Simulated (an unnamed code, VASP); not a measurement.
**HfO2 (P2_1/c): VASP beside the unnamed code**

Aim: how closely do two programs agree when they are given the same cell, functional and k mesh? The cell is taken from a series of runs on this material, whose earlier steps may have relaxed, scaled, displaced or heated it; both programs get it as it stands.

Method: plane waves, with VASP 6.6.1 beside it; PBEsol, in the unnamed code.

## Step 1: The structure

It takes space group P2_1/c (No. 14, monoclinic). Conventional cell: a = 5.096 Å, b = 5.178 Å, c = 5.271 Å, α = 90.00°, β = 99.61°, γ = 90.00°. Hf has 7 O at 2.04 to 2.23 Å nearest. Nearest to O lie 4 Hf at 2.14 to 2.23 Å. Nearest to O lie 3 Hf at 2.04 to 2.13 Å. Farther neighbours and most contacts between anions are not listed.

## Step 2: unnamed code: single point, PBEsol, pair 1

The unnamed code runs on its PAW soft_1 files.

With cell and atoms fixed, the geometry can't cause a difference; cores, projectors, grids and the points listed under the comparison can.

File input.yaml:

```yaml
crystal:
  lattice:
    - [10.1921258, 0.0, -0.00329992]
    - [0.0, 5.17752983, 0.0]
    - [-0.8781789, 0.0, 5.19733742]
  atoms:
    - { symbol: Hf, position: [0.1385775, 0.457022, 0.708187] }
    - { symbol: Hf, position: [0.3614225, 0.957022, 0.791813] }
    - { symbol: Hf, position: [0.3614225, 0.542978, 0.291813] }
    - { symbol: Hf, position: [0.1385775, 0.042978, 0.208187] }
    - { symbol: O, position: [0.223566, 0.741797, 0.980022] }
    - { symbol: O, position: [0.276434, 0.241797, 0.519978] }
    - { symbol: O, position: [0.276434, 0.258203, 0.019978] }
    - { symbol: O, position: [0.223566, 0.758203, 0.480022] }
    - { symbol: O, position: [0.0356475, 0.337466, 0.340782] }
    - { symbol: O, position: [0.4643525, 0.837466, 0.159218] }
    - { symbol: O, position: [0.4643525, 0.662534, 0.659218] }
    - { symbol: O, position: [0.0356475, 0.162534, 0.840782] }
    - { symbol: Hf, position: [0.6385775, 0.457022, 0.708187] }
    - { symbol: Hf, position: [0.8614225, 0.957022, 0.791813] }
    - { symbol: Hf, position: [0.8614225, 0.542978, 0.291813] }
    - { symbol: Hf, position: [0.6385775, 0.042978, 0.208187] }
    - { symbol: O, position: [0.723566, 0.741797, 0.980022] }
    - { symbol: O, position: [0.776434, 0.241797, 0.519978] }
    - { symbol: O, position: [0.776434, 0.258203, 0.019978] }
    - { symbol: O, position: [0.723566, 0.758203, 0.480022] }
    - { symbol: O, position: [0.5356475, 0.337466, 0.340782] }
    - { symbol: O, position: [0.9643525, 0.837466, 0.159218] }
    - { symbol: O, position: [0.9643525, 0.662534, 0.659218] }
    - { symbol: O, position: [0.5356475, 0.162534, 0.840782] }
basis:
  ecutwfc: 500.0
  ecutrho_ratio: 4
  xc_grid: 2
  fft_grid_basis: typed
  precision: f64
kpoints:
  mp_grid: { grid: [1, 2, 2], shift: [0.25, 0.25, 0.25] }
  band_path: { path: [VBM, CBM], npoints: 1 }
hamiltonian:
  xc: pbesol
  pseudopotentials:
    kind: paw
    xc_functional: pbe
    paw: { folder: soft_1, O: "soft_1/O.paw", Hf: "soft_1/Hf.paw" }
scf:
  max_iter: 80
  self_checks: high
  occupations: { method: fixed }
output:
  forces: true
checkpoint:
  write: "../host.e500.run"
  compress: false
  write_wavefunctions: true
  write_every: 100000
```

Run with:

```bash
$ dft run input.yaml --threads 32 --pin off --max-ram 84787MiB --backend cuda --events-out ev --progress --plain --runs-dir out --max-vram 78GiB
```

Numbers of over 12 decimals in the logs are rounded to 6 here.

The program printed:

```text
Warning: crystal.symmetry: narrowed to the stabiliser of the k-point mesh — unitary ops 8 → 4; excluded 4 operations that carry the 1×2×2 mesh (shift [0.25, 0.25, 0.25]) neither onto itself nor onto its reverse (the run samples exactly the mesh kpoints.mp_grid names, as under crystal.symmetry.detect: false, and its converged state has the mesh's symmetry, not the crystal's; ε∞, the Born charges and the force constant
Engine: dft, aarch64-unknown-linux-gnu
Pseudopotentials: kind: paw
Pseudopotential: Hf, paw, valence charge 26, recommended cutoff 420 eV (normal), soft_1/Hf.paw
Pseudopotential: O, paw, valence charge 6, recommended cutoff 420 eV (normal), soft_1/O.paw
Functional definition: PBEsol
  exchange = pbesol_x
  correlation = pbesol_c
device memory: the entry about to start is reckoned to put 6.9 GiB on a device that reports 173.4 GiB free (of which the cap on the GPU budget leaves the run 78.0 GiB)
GPU FFT provider: cuFFT
GPU libraries: cuBLAS 13.8.1, cuFFT 12.4.0, cuSOLVER 12.3.2
Crystal: 24 atoms, lattice volume = 274.249 Å³
Basis set: ecut = 500 eV, 6981 PW (Γ), exchange–correlation on 150×80×80 points (8 copies of the dense FFT grid, shifted against one another)
Bands: 183, of which v1, the nominal top of the filled ones, is band 152 counted from 1 (151 counted from 0)
Symmetry: 4 space group operations
k-points: 4
Non-local potential: Hf, projectors of the file, l = 0: 3, l = 1: 2, l = 2: 2, l = 3: 3
Non-local potential: O, projectors of the file, l = 0: 2, l = 1: 2, l = 2: 1
PAW form: soft (Blöchl's): semilocal exchange-correlation on the pseudo side does not see the compensation charge
PAW frozen core: Hf, regenerated for the run's functional, and the local potential with it (the file was generated under x = pbe(κ = 0.804, μ = 0.219515), c = pbe(β = 0.066725))
PAW frozen core: O, regenerated for the run's functional, and the local potential with it (the file was generated under x = pbe(κ = 0.804, μ = 0.219515), c = pbe(β = 0.066725))
PAW one-centre angular grid: Hf, 590 points (default); XC on 64 Gauss nodes
PAW one-centre angular grid: O, 110 points (default); XC on 64 Gauss nodes
Initial density: superposition of atomic densities (chi_scale 0.1, normalization cell, long waves kept (reshape's long-wave potential 0.02 eV rms))
Initial wavefunctions: pseudopotential atomic-orbital guess
GPU buffer pool allocated for 120000 grid points (all kernels)
GPU transforms: local potential and band sums: pruned to the plane-wave sphere, on 75×40×40
Functional: x = pbesol(κ = 0.804, μ = 0.123457), c = pbesol(β = 0.046)
SCF iter   1: F=—  HF=-133814.617967 eV  |Δ(HF+E_count)|=         —  Δρ=9.33e-2  dr2=1.95e1  Hψ=2078
preconditioner: auto → Resta (q_TF=auto, 2.776 Å⁻¹)  ε∞=5.0  [insulator: Δε(μ)=3.327 eV  Ē_g=19.144 eV  n_scr=100 (ndim 8)  ℏωp=38.1 eV  f_vac=0.007  ε∞_Penn≈5.0]
SCF iter   2: F=—  HF=-133810.152788 eV  |Δ(HF+E_count)|=    4.47e0  Δρ=4.19e-2  dr2=4.49e0  Hψ=1450
SCF iter   3: F=—  HF=-133808.888971 eV  |Δ(HF+E_count)|=    1.26e0  Δρ=2.24e-2  dr2=1.38e0  Hψ=1108
SCF iter   4: F=—  HF=-133808.553553 eV  |Δ(HF+E_count)|=   3.35e-1  Δρ=8.47e-3  dr2=1.37e-1  Hψ=1263
SCF iter   5: F=—  HF=-133808.611733 eV  |Δ(HF+E_count)|=   5.82e-2  Δρ=3.51e-3  dr2=4.34e-2  Hψ=1159
SCF iter   6: F=—  HF=-133808.592137 eV  |Δ(HF+E_count)|=   1.96e-2  Δρ=8.82e-4  dr2=2.16e-3  Hψ=1249
SCF iter   7: F=—  HF=-133808.595178 eV  |Δ(HF+E_count)|=   3.04e-3  Δρ=5.22e-4  dr2=6.36e-4  Hψ=1300
SCF iter   8: F=—  HF=-133808.595307 eV  |Δ(HF+E_count)|=   1.29e-4  Δρ=9.00e-5  dr2=2.24e-5  Hψ=1138
SCF iter   9: F=—  HF=-133808.595230 eV  |Δ(HF+E_count)|=   7.66e-5  Δρ=7.36e-5  dr2=1.13e-5  Hψ=1292
SCF iter  10: F=—  HF=-133808.595228 eV  |Δ(HF+E_count)|=   1.88e-6  Δρ=2.01e-5  dr2=9.52e-7  Hψ=1113
SCF iter  11: F=-133808.595229 eV  HF=-133808.595229 eV  |Δ(HF+E_count)|=   1.73e-7  Δρ=4.51e-6  dr2=5.39e-8  Hψ=3748
SCF 1 converged in 11 iterations: F = -133808.595229 eV  dr2 = 5.39e-8
  greatest PAW one-centre occupation: 0.999 electrons in one spin orbital (limit 2), on the Hf atom at site 15 (counted from 0), in its partial waves of l = 3
device memory: the entry about to start is reckoned to put 8.6 GiB (of the 8.9 GiB reckoned in all, the device holds 0.3 GiB already) on a device that reports 173.1 GiB free (of which the cap on the GPU budget leaves the run 77.7 GiB)
NSCF: frozen V_eff on 4 k-points
the band table was solved once the SCF had ended and its energy, with any forces and stress, was formed, with the checks that follow a solve (2273 applications of the Hamiltonian). They found nothing against the state; the energy, forces and stress were not computed again (output.eigenvalues in the input reference)
concurrent solve slots: 28 of 32 are kept, ahead of what memory takes: no pass of the eigensolver takes more rounds on 28
device memory: the entry about to start is reckoned to put 22.3 GiB on a device that reports 173.4 GiB free (of which the cap on the GPU budget leaves the run 78.0 GiB)
NSCF: frozen V_eff on 112 k-points
concurrent solve slots: 28 of 32 are kept, ahead of what memory takes: no pass of the eigensolver takes more rounds on 28
device memory: the entry about to start is reckoned to put 22.3 GiB on a device that reports 173.3 GiB free (of which the cap on the GPU budget leaves the run 78.0 GiB)
NSCF: frozen V_eff on 112 k-points
concurrent solve slots: 28 of 32 are kept, ahead of what memory takes: no pass of the eigensolver takes more rounds on 28
device memory: the entry about to start is reckoned to put 22.3 GiB on a device that reports 173.3 GiB free (of which the cap on the GPU budget leaves the run 78.0 GiB)
NSCF: frozen V_eff on 112 k-points
concurrent solve slots: 28 of 32 are kept, ahead of what memory takes: no pass of the eigensolver takes more rounds on 28
device memory: the entry about to start is reckoned to put 22.3 GiB on a device that reports 173.3 GiB free (of which the cap on the GPU budget leaves the run 78.0 GiB)
NSCF: frozen V_eff on 112 k-points
concurrent solve slots: 19 of 32 are kept, ahead of what memory takes: no pass of the eigensolver takes more rounds on 19
device memory: the entry about to start is reckoned to put 14.1 GiB on a device that reports 173.3 GiB free (of which the cap on the GPU budget leaves the run 78.0 GiB)
NSCF: frozen V_eff on 38 k-points
device memory: the entry about to start is reckoned to put 12.7 GiB on a device that reports 173.3 GiB free (of which the cap on the GPU budget leaves the run 78.0 GiB)
NSCF: frozen V_eff on 10 k-points
device memory: the entry about to start is reckoned to put 12.7 GiB on a device that reports 173.3 GiB free (of which the cap on the GPU budget leaves the run 78.0 GiB)
NSCF: frozen V_eff on 10 k-points
device memory: the entry about to start is reckoned to put 12.7 GiB on a device that reports 173.3 GiB free (of which the cap on the GPU budget leaves the run 78.0 GiB)
NSCF: frozen V_eff on 10 k-points
device memory: the entry about to start is reckoned to put 3.0 GiB on a device that reports 173.3 GiB free (of which the cap on the GPU budget leaves the run 78.0 GiB)
NSCF: frozen V_eff on 2 k-points
SCF converged after 11 iterations
Free energy (F): -133808.595229 eV
Harris-Foulkes:  -133808.595229 eV  (|F-HF|=1.93e-8)
Internal energy: -133808.595229 eV  (E = F + TS)
E sigma→0 (E₀):  -133808.595229 eV
Fermi energy:    12.896955 eV
--- Per-component energies (eV) ---
  E_band       = -316.894905
  E_kinetic    = 5939.518896
  E_local      = -58964.844080  (includes V_loc(G=0)·N_el)
  E_nonlocal   = 1415.883239
  E_hartree    = 28006.743878
  E_xc         = -3246.359398
  E_vxc        = -3487.196037  (∫ρ·V_xc dr)
  E_paw        = -63149.343584  (= ΣΔE_a)
  E_vpaw       = -1233.768797  (= ΣTr[D̂ρ^β])
  E_aug_tail   = 0.005028  (compensation charges beyond the density's cutoff)
  E_ewald      = -43820.772262
  E_core_change = 10.573056  (= ΣΔE_core)
  E_smearing   = -0.000000  (= −TS)
  E_closure    = 0.000000  (closes the sum)
  Σ components = -133808.595229   (vs F -133808.595229, Δ=0.00e0)
--- Forces (eV/Å), atoms counted from 1 ---
  atom   1  Hf    -0.00172664     0.00352553     0.00305348
  atom   2  Hf    -0.00178152     0.00022066     0.00333015
  atom   3  Hf     0.00172664    -0.00352553    -0.00305348
  atom   4  Hf     0.00178152    -0.00022066    -0.00333015
  atom   5  O     -0.00007775    -0.00370482     0.00533635
  atom   6  O     -0.00156851     0.00107182     0.00468377
  [... 18 more lines of this table ...]
  max |Σ_I F_I| component: 1.57e-18 eV/Å
--- Band table (eV) ---
  k-point 0: bands = ["-47.2730", "-47.2695", "-47.2577", "-47.2567", "-47.2550", "-47.2526", "-47.2496", "-47.2495", "-16.3538", "-16.3467", "-16.3226", "-16.3033", "-16.2750", "-16.2597", "-16.1872"
  k-point 1: bands = ["-47.2694", "-47.2624", "-47.2610", "-47.2584", "-47.2584", "-47.2536", "-47.2504", "-47.2501", "-16.3304", "-16.3090", "-16.2824", "-16.2529", "-16.2486", "-16.2447", "-16.2122"
  k-point 2: bands = ["-47.2686", "-47.2661", "-47.2621", "-47.2612", "-47.2534", "-47.2511", "-47.2510", "-47.2502", "-16.3441", "-16.3045", "-16.2830", "-16.2643", "-16.2608", "-16.2317", "-16.1994"
  k-point 3: bands = ["-47.2659", "-47.2616", "-47.2610", "-47.2601", "-47.2572", "-47.2535", "-47.2530", "-47.2515", "-16.3514", "-16.3260", "-16.3204", "-16.3006", "-16.2949", "-16.2792", "-16.2429"
```

The job ended after 12 s (1 × NVIDIA GB200 (shared by up to 2 runs) with 32 threads of Arm Neoverse V2, shared host; peak memory 1.2 GiB).

(Continued in part 2 of 3.)

[Lines on the potential files, build, host, timing and source positions are cut from VASP's logs without a mark.]

[Logs are printed without paths, hosts, clocks, repeated set-up lines and the standing remarks that a program may print on its own settings, such as how far it seeks lower states.]

[Hosts, paths, dates, database ids (printed as entryN), source tags and the programs' standing remarks are cut or masked in the printed files.]

[VASP runs that did not converge can be left out without a line of their own.]
